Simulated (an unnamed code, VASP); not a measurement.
# CuSO4 (Chalcocyanite): VASP beside the unnamed code, part 2 of 2

Wanted: the spread between two codes on one cell, functional and k mesh. The cell is taken from a series of runs on this material, whose earlier steps may have relaxed, scaled, displaced or heated it; both programs get it as it stands.

VASP 6.6.1 and the unnamed code.

So far: The starting structure; the unnamed code: single point, PBEsol, DFT+U.

### 3. VASP: single point, PBEsol, DFT+U

Level of this step: PBEsol, DFT+U (Cu d 6 eV), spin-polarised from a ferromagnetic start; plane waves and PAW (Cu, S, O) (VASP).

The same cell, functional, mesh and smearing now go to VASP, with its own data sets.

Lines of VASP's logs that name or quote its potential files are left out.

The input, INCAR:

```
SYSTEM = CuSO4
PREC = Accurate
ENCUT = 520
EDIFF = 1E-06
NELM = 200
ISMEAR = -1
SIGMA = 0.1
LREAL = .FALSE.
ALGO = Normal
GGA = PS
NBANDS = 121
ISPIN = 2
MAGMOM = 0.72 0.72 0.72 0.72 0 0 0 0 0.02 0.02 0.02 0.02 0.09 0.09 0.09 0.09 0.05 0.05 0.05 0.05 0.05 0.05 0.05 0.05
LDAU = .TRUE.
LDAUTYPE = 2
LDAUL = 2 -1 -1
LDAUU = 6 0 0
LDAUJ = 0 0 0
LDAUPRINT = 1
LASPH = .TRUE.
LMAXMIX = 4
LORBIT = 11
LWAVE = .FALSE.
LCHARG = .FALSE.
ISIF = 2
GGA_COMPAT = .FALSE.
KPAR = 4
```

The input, POSCAR:

```
CuSO4
1.0
    8.4090000000      0.0000000000      0.0000000000
    0.0000000000      6.7090000000      0.0000000000
    0.0000000000      0.0000000000      4.8330000000
Cu S O
4 4 16
Direct
    0.0000000000      0.0000000000      0.0000000000
    0.5000000000      0.0000000000      0.5000000000
    0.5000000000      0.5000000000      0.5000000000
    0.0000000000      0.5000000000      0.0000000000
    0.1836300000      0.2500000000      0.4497900000
    0.3163700000      0.7500000000      0.9497900000
    0.6836300000      0.2500000000      0.0502100000
    0.8163700000      0.7500000000      0.5502100000
    0.1293000000      0.2500000000      0.7353000000
    0.3707000000      0.7500000000      0.2353000000
    0.6293000000      0.2500000000      0.7647000000
    0.8707000000      0.7500000000      0.2647000000
    0.3646000000      0.2500000000      0.4385000000
    0.1354000000      0.7500000000      0.9385000000
    0.8646000000      0.2500000000      0.0615000000
    0.6354000000      0.7500000000      0.5615000000
    0.1328000000      0.0674000000      0.3083000000
    0.3672000000      0.9326000000      0.8083000000
    0.6328000000      0.4326000000      0.1917000000
    0.8672000000      0.5674000000      0.6917000000
    0.8672000000      0.9326000000      0.6917000000
    0.6328000000      0.0674000000      0.1917000000
    0.3672000000      0.5674000000      0.8083000000
    0.1328000000      0.4326000000      0.3083000000
```

The input, KPOINTS:

```
Automatic mesh
0
Gamma
4 4 6
0 0 0
```

Potentials, in the order of the species: Cu, S and O (PBE family, release 64).

Command:

```sh
mpirun -np 4 vasp_std
```

Numbers of over 12 decimals in the logs are rounded to 6 here.

What it wrote:

```text
[banner, memory and clock lines left out]
running    4 mpi-ranks, on    1 nodes
 distrk:  each k-point on    1 cores,    4 groups
 distr:  one band on    1 cores,    1 groups

 POSCAR found type information on POSCAR CuS O
 POSCAR found :  3 types and      24 ions
|                                                                             |
|               ----> ADVICE to this user running VASP <----                  |
|                                                                             |
|     You have a (more or less) 'large supercell' and for larger cells it     |
|     might be more efficient to use real-space projection operators.         |
|     Therefore, try LREAL= Auto in the INCAR file.                           |
|     Mind: For very accurate calculation, you might also keep the            |
|     reciprocal projection scheme (i.e. LREAL=.FALSE.).                      |
|                                                                             |

|                                                                             |
|               ----> ADVICE to this user running VASP <----                  |
|                                                                             |
|     You enforced a specific xc type in the INCAR file but a different       |
|     [... a line on the potential file left out ...]
|     I HOPE YOU KNOW WHAT YOU ARE DOING!                                     |
|                                                                             |

 LDA part: xc-table for (Slater+PW92), standard interpolation
 POSCAR, INCAR and KPOINTS ok, starting setup
 FFT: planning ... GRIDC
 FFT: planning ... GRID_SOFT
 FFT: planning ... GRID
 WAVECAR not read
 entering main loop
       N       E                     dE             d eps       ncg     rms          rms(c)
DAV:   1     0.242348650087E+04    0.24235E+04   -0.70410E+04 18106   0.165E+03
DAV:   2     0.321213205555E+03   -0.21023E+04   -0.18428E+04 19176   0.495E+02
DAV:   3    -0.121210100578E+03   -0.44242E+03   -0.42028E+03 18705   0.219E+02
DAV:   4    -0.156958722262E+03   -0.35749E+02   -0.34588E+02 23364   0.702E+01
DAV:   5    -0.158432286380E+03   -0.14736E+01   -0.14648E+01 25616   0.146E+01    0.917E+01
DAV:   6    -0.137227808975E+03    0.21204E+02   -0.78745E+01 29760   0.864E+01    0.390E+01
DAV:   7    -0.138679008153E+03   -0.14512E+01   -0.19826E+01 26600   0.442E+01    0.170E+01
DAV:   8    -0.140670005216E+03   -0.19910E+01   -0.99593E+00 25520   0.625E+01    0.126E+01
DAV:   9    -0.139578716368E+03    0.10913E+01   -0.43305E+00 25578   0.459E+01    0.414E+00
DAV:  10    -0.139532922533E+03    0.45794E-01   -0.12565E+00 28248   0.191E+01    0.164E+00
DAV:  11    -0.139564563422E+03   -0.31641E-01   -0.28870E-01 25208   0.251E+00    0.112E+00
DAV:  12    -0.139559585873E+03    0.49775E-02   -0.22511E-02 26792   0.184E+00    0.415E-01
DAV:  13    -0.139560234792E+03   -0.64892E-03   -0.72461E-03 28608   0.127E+00    0.130E-01
DAV:  14    -0.139560507902E+03   -0.27311E-03   -0.22421E-03 26504   0.266E-01    0.984E-02
DAV:  15    -0.139560570261E+03   -0.62359E-04   -0.15798E-04 29391   0.200E-01    0.455E-02
DAV:  16    -0.139560618216E+03   -0.47954E-04   -0.12802E-04 30424   0.184E-01    0.281E-02
DAV:  17    -0.139560678647E+03   -0.60432E-04   -0.84207E-05 28998   0.134E-01    0.292E-02
DAV:  18    -0.139560696317E+03   -0.17670E-04   -0.37500E-05 26664   0.918E-02    0.148E-02
DAV:  19    -0.139560705867E+03   -0.95494E-05   -0.26263E-05 28928   0.788E-02    0.772E-03
DAV:  20    -0.139560709864E+03   -0.39976E-05   -0.10477E-05 21568   0.368E-02    0.773E-03
DAV:  21    -0.139560710814E+03   -0.95026E-06   -0.33604E-06 14647   0.166E-02
   1 F= -.13956071E+03 E0= -.13956058E+03  d E =-.269968E-03  mag=     4.0000
```

From OUTCAR (step 3):

```text
ion  position               nearest neighbor table
   1  0.000  0.000  0.000-  17 1.92  21 1.92  14 2.05  15 2.05   9 2.37  12 2.37
   2  0.500  0.000  0.500-  18 1.92  22 1.92  13 2.05  16 2.05  10 2.37  11 2.37
   3  0.500  0.500  0.500-  19 1.92  23 1.92  13 2.05  16 2.05  10 2.37  11 2.37
   4  0.000  0.500  0.000-  20 1.92  24 1.92  14 2.05  15 2.05   9 2.37  12 2.37
   5  0.184  0.250  0.450-   9 1.45  17 1.47  24 1.47  13 1.52
   6  0.316  0.750  0.950-  10 1.45  18 1.47  23 1.47  14 1.52
   7  0.684  0.250  0.050-  11 1.45  19 1.47  22 1.47  15 1.52
   8  0.816  0.750  0.550-  12 1.45  20 1.47  21 1.47  16 1.52
   9  0.129  0.250  0.735-   5 1.45   4 2.37   1 2.37
  10  0.371  0.750  0.235-   6 1.45   3 2.37   2 2.37
  11  0.629  0.250  0.765-   7 1.45   3 2.37   2 2.37
  12  0.871  0.750  0.265-   8 1.45   4 2.37   1 2.37
  13  0.365  0.250  0.438-   5 1.52   3 2.05   2 2.05
  14  0.135  0.750  0.938-   6 1.52   4 2.05   1 2.05
  15  0.865  0.250  0.062-   7 1.52   4 2.05   1 2.05
  16  0.635  0.750  0.562-   8 1.52   3 2.05   2 2.05
  17  0.133  0.067  0.308-   5 1.47   1 1.92
  18  0.367  0.933  0.808-   6 1.47   2 1.92
  19  0.633  0.433  0.192-   7 1.47   3 1.92
  20  0.867  0.567  0.692-   8 1.47   4 1.92
  21  0.867  0.933  0.692-   8 1.47   1 1.92
  22  0.633  0.067  0.192-   7 1.47   2 1.92
  23  0.367  0.567  0.808-   6 1.47   3 1.92
  24  0.133  0.433  0.308-   5 1.47   4 1.92

  LATTYP: Found a simple orthorhombic cell.
 ALAT       =     4.8330000000
 B/A-ratio  =     1.3881647010
 C/A-ratio  =     1.7399130975

 Subroutine GETGRP returns: Found  8 space group operations
 (whereof  2 operations were pure point group operations)

The static configuration has the point symmetry S_2 .
 The point group associated with its full space group is D_2h.

 Found     36 irreducible k-points:

   k-points           NKPTS =     36   k-points in BZ     NKDIM =     36   number of bands    NBANDS=    121

   dimension x,y,z NGX =    64 NGY =   50 NGZ =   36
   dimension x,y,z NGXF=   128 NGYF=  100 NGZF=   72

   ENCUT  =  520.0 eV  38.22 Ry    6.18 a.u.  15.64 12.47  8.99*2*pi/ulx,y,z

   NELECT =     164.0000    total number of electrons

 k-points in reciprocal lattice and weights: Automatic mesh
   0.00000000  0.00000000  0.00000000       0.010
   0.25000000  0.00000000  0.00000000       0.021
   0.50000000  0.00000000  0.00000000       0.010
   0.00000000  0.25000000  0.00000000       0.021
   0.25000000  0.25000000  0.00000000       0.042
   0.50000000  0.25000000  0.00000000       0.021
   0.00000000  0.50000000  0.00000000       0.010
   0.25000000  0.50000000  0.00000000       0.021
   0.50000000  0.50000000  0.00000000       0.010
[...]
0.25000000  0.50000000  0.50000000       0.021
   0.50000000  0.50000000  0.50000000       0.010

atom =   1  type =  1  l = 2

 onsite density matrix

spin component  1

  0.9974 -0.0001  0.0136  0.0114  0.0072
 -0.0001  0.9851  0.0039  0.0078  0.0020
  0.0136  0.0039  0.9900  0.0126  0.0048
  0.0114  0.0078  0.0126  0.9961  0.0103
  0.0072  0.0020  0.0048  0.0103  0.9796

spin component  2

  0.7285 -0.0986 -0.2017 -0.2448 -0.1114
 -0.0986  0.9468 -0.0759 -0.0878 -0.0422
 -0.2017 -0.0759  0.8148 -0.1943 -0.0910
 -0.2448 -0.0878 -0.1943  0.7479 -0.1032
 -0.1114 -0.0422 -0.0910 -0.1032  0.9250

 occupancies and eigenvectors

  o =  0.2467  v =  0.0000  0.0000  0.0000  0.0000  0.0000  0.5880  0.2202  0.4719  0.5620  0.2591      0.0000  0.0000  0.0000  0.0000  0.0000  0.0000  0.0000  0.0000  0.0000  0.0000
  o =  0.9717  v =  0.0000  0.0000  0.0000  0.0000  0.0000 -0.1385  0.1028  0.2278 -0.4713  0.8344      0.0000  0.0000  0.0000  0.0000  0.0000  0.0000  0.0000  0.0000  0.0000  0.0000
[...]
84       1.5650      0.99999
     85       7.9201      0.00000
     86       7.9201      0.00000
     87       9.4682      0.00000
     88       9.4682      0.00000
     89      10.0834      0.00000
    ...

 k-point     4 :       0.0000    0.2500    0.0000
  band No.  band energies     occupation
    ...
     80       1.3542      1.00000
     81       1.5469      0.99999
     82       1.5635      0.99999
     83       1.7531      0.99996
     84       1.7703      0.99995
     85       7.3005      0.00000
     86       9.1384      0.00000
     87       9.3449      0.00000
     88       9.3714      0.00000
     89       9.9530      0.00000
    ...

 k-point     5 :       0.2500    0.2500    0.0000
  band No.  band energies     occupation
    ...
     80       1.3717      1.00000
     81       1.4732      1.00000
     82       1.5577      0.99999
     83       1.6528      0.99998
     84       1.7425      0.99996
     85       7.5567      0.00000
     86       8.9346      0.00000
     87       9.2240      0.00000
     88       9.3803      0.00000
     89      10.0354      0.00000
    ...

 k-point     6 :       0.5000    0.2500    0.0000
  band No.  band energies     occupation
    ...
     80       1.3434      1.00000
     81       1.4663      1.00000
     82       1.4663      1.00000
     83       1.6360      0.99999
     84       1.6360      0.99999
     85       8.1979      0.00000
     86       8.1979      0.00000
     87       9.3437      0.00000
     88       9.3437      0.00000
     89      10.1235      0.00000
    ...

 spin component 2
 k-point     1 :       0.0000    0.0000    0.0000
  band No.  band energies     occupation
    ...
     76       1.1474      1.00000
     77       1.3837      1.00000
     78       1.4380      1.00000
     79       1.6762      0.99998
     80       1.7842      0.99994
     81       3.5865      0.00026
     82       3.7086      0.00008
     83       4.0682      0.00000
     84       4.5290      0.00000
     85       7.0430      0.00000
    ...

 k-point     2 :       0.2500    0.0000    0.0000
  band No.  band energies     occupation
    ...
     76       1.2878      1.00000
     77       1.3933      1.00000
     78       1.4777      1.00000
     79       1.6146      0.99999
     80       1.7180      0.99997
     81       3.6530      0.00014
     82       3.8127      0.00003
     83       3.9934      0.00000
     84       4.3925      0.00000
     85       7.3198      0.00000
    ...

 k-point     3 :       0.5000    0.0000    0.0000
  band No.  band energies     occupation
    ...
     76       1.3784      1.00000
     77       1.4398      1.00000
     78       1.4398      1.00000
     79       1.5840      0.99999
     80       1.5840      0.99999
     81       3.8186      0.00003
     82       3.8186      0.00003
     83       4.0868      0.00000
     84       4.0868      0.00000
     85       8.0191      0.00000
    ...

  Total       -0.5300530     -0.0200982      1.0220173      0.0000000      0.0000000      0.0000000
  in kB       -3.1146619     -0.1181000      6.0055101      0.0000000      0.0000000      0.0000000
  external PRESSURE =       0.9242494 kB  Pullay stress =       0.0000000 kB

  energy-cutoff  :      520.00
  volume of cell :      272.66
      direct lattice vectors                 reciprocal lattice vectors
     8.409000000  0.000000000  0.000000000     0.118920205  0.000000000  0.000000000
     0.000000000  6.709000000  0.000000000     0.000000000  0.149053510  0.000000000
     0.000000000  0.000000000  4.833000000     0.000000000  0.000000000  0.206910821

 POSITION                                       TOTAL-FORCE (eV/Angst)
 -----------------------------------------------------------------------------------
      0.00000      0.00000      0.00000        -0.000000      0.000000     -0.000000
      4.20450      0.00000      2.41650        -0.000000      0.000000     -0.000000
      4.20450      3.35450      2.41650        -0.000000      0.000000     -0.000000
      0.00000      3.35450      0.00000        -0.000000      0.000000     -0.000000
      1.54414      1.67725      2.17384        -0.065263      0.000000      0.028859
      2.66036      5.03175      4.59034         0.065263      0.000000      0.028859
      5.74864      1.67725      0.24266        -0.065263      0.000000     -0.028859
      6.86486      5.03175      2.65916         0.065263      0.000000     -0.028859
      1.08728      1.67725      3.55370        -0.201424      0.000000      0.559963
      3.11722      5.03175      1.13720         0.201424      0.000000      0.559963
      5.29178      1.67725      3.69580        -0.201424      0.000000     -0.559963
      7.32172      5.03175      1.27930         0.201424      0.000000     -0.559963
      3.06592      1.67725      2.11927         0.530772      0.000000     -0.039862
      1.13858      5.03175      4.53577        -0.530772      0.000000     -0.039862
      7.27042      1.67725      0.29723         0.530772      0.000000      0.039862
      5.34308      5.03175      2.71373        -0.530772      0.000000      0.039862
      1.11672      0.45219      1.49001        -0.212838     -0.498132     -0.377348
      3.08778      6.25681      3.90651         0.212838      0.498132     -0.377348
      5.32122      2.90231      0.92649        -0.212838      0.498132      0.377348
      7.29228      3.80669      3.34299         0.212838     -0.498132      0.377348
      7.29228      6.25681      3.34299         0.212838      0.498132      0.377348
      5.32122      0.45219      0.92649        -0.212838     -0.498132      0.377348
      3.08778      3.80669      3.90651         0.212838     -0.498132     -0.377348
      1.11672      2.90231      1.49001        -0.212838      0.498132     -0.377348
 -----------------------------------------------------------------------------------
    total drift:                                0.000000      0.000000     -0.000000

  FREE ENERGIE OF THE ION-ELECTRON SYSTEM (eV)
  ---------------------------------------------------
  free  energy   TOTEN  =      -139.5607108144 eV

  energy  without entropy=     -139.5604408460  energy(sigma->0) =     -139.56057583

 total charge
# of ion       s       p       d       tot
------------------------------------------
    1        0.301   0.342   9.091   9.735
    2        0.301   0.342   9.091   9.735
    3        0.301   0.342   9.091   9.735
    4        0.301   0.342   9.091   9.735
    5        1.225   2.294   0.000   3.519
    6        1.225   2.294   0.000   3.519
    7        1.225   2.294   0.000   3.519
    8        1.225   2.294   0.000   3.519
    9        1.579   3.575   0.000   5.154
   10        1.579   3.575   0.000   5.154
   11        1.579   3.575   0.000   5.154
   12        1.579   3.575   0.000   5.154
   13        1.562   3.564   0.000   5.127
   14        1.562   3.564   0.000   5.127
   15        1.562   3.564   0.000   5.127
   16        1.562   3.564   0.000   5.127
   17        1.570   3.603   0.000   5.173
   18        1.570   3.603   0.000   5.173
   19        1.570   3.603   0.000   5.173
   20        1.570   3.603   0.000   5.173
   21        1.570   3.603   0.000   5.173
   22        1.570   3.603   0.000   5.173
   23        1.570   3.603   0.000   5.173
   24        1.570   3.603   0.000   5.173
--------------------------------------------------
tot         31.233  67.923  36.365 135.522

 magnetization (x)
# of ion       s       p       d       tot
------------------------------------------
    1        0.002   0.001   0.785   0.789
    2        0.002   0.001   0.785   0.789
    3        0.002   0.001   0.785   0.789
    4        0.002   0.001   0.785   0.789
    5        0.001   0.005   0.000   0.006
    6        0.001   0.005   0.000   0.006
    7        0.001   0.005   0.000   0.006
    8        0.001   0.005   0.000   0.006
    9        0.000   0.014   0.000   0.014
   10        0.000   0.014   0.000   0.014
   11        0.000   0.014   0.000   0.014
   12        0.000   0.014   0.000   0.014
   13        0.008   0.074   0.000   0.082
   14        0.008   0.074   0.000   0.082
   15        0.008   0.074   0.000   0.082
   16        0.008   0.074   0.000   0.082
   17        0.005   0.038   0.000   0.043
   18        0.005   0.038   0.000   0.043
   19        0.005   0.038   0.000   0.043
   20        0.005   0.038   0.000   0.043
   21        0.005   0.038   0.000   0.043
   22        0.005   0.038   0.000   0.043
   23        0.005   0.038   0.000   0.043
   24        0.005   0.038   0.000   0.043
--------------------------------------------------
tot          0.089   0.684   3.141   3.914

[... 3 further parts left out ...]
```

The run ends at a pressure of 0.09 GPa, with forces up to 0.66 eV/Å.

### 4. Differences

Known differences besides the potentials themselves: VASP starts from the moments at which the unnamed code ended; U acts on the PAW sphere in VASP and on atomic orbitals in the unnamed code, so only states and trends compare; the data sets hold 196 valence electrons in the unnamed code (on its default PAW (the set named soft_2) files) and 164 in VASP; the cutoff is 420 eV in the unnamed code and 520 eV in VASP; the unnamed code makes its cores anew for this functional, VASP keeps those of its PBE data sets; site moments are counted in spheres of each program's own size. Total energies have different zeros and are not compared.

Both answers:

| quantity | unnamed code | VASP | difference |
| --- | --- | --- | --- |
| total moment (μB) | 4.00 | 4.00 | 0.00 |
| moment on Cu1 (μB) | 0.72 | 0.79 | -0.07 |
| moment on Cu2 (μB) | 0.72 | 0.79 | -0.07 |
| moment on Cu3 (μB) | 0.72 | 0.79 | -0.07 |
| moment on Cu4 (μB) | 0.72 | 0.79 | -0.07 |
| moment on O13 (μB) | 0.09 | 0.08 | 0.00 |
| moment on O14 (μB) | 0.09 | 0.08 | 0.00 |
| moment on O15 (μB) | 0.09 | 0.08 | 0.00 |
| moment on O16 (μB) | 0.09 | 0.08 | 0.00 |

### 5. What came out

```yaml
difference_in_total_moment_single_point_pbesol_dft_u: -0.0018 μB
```

The difference in total moment is -0.0018 μB (single point, PBEsol, DFT+U). The data sets hold unlike numbers of valence electrons (196 in the unnamed code and 164 in VASP), so part of the differences may come from the potentials. How closely two codes agree says nothing of how well the functional describes the real material.

[Lines on the potential files, build, host, timing and source positions are cut from VASP's logs without a mark.]

[Logs are printed without paths, hosts, clocks, repeated set-up lines and the standing remarks that a program may print on its own settings, such as how far it seeks lower states.]

[Hosts, paths, dates, database ids (printed as entryN), source tags and the programs' standing remarks are cut or masked in the printed files.]

[VASP runs that did not converge can be left out without a line of their own.]
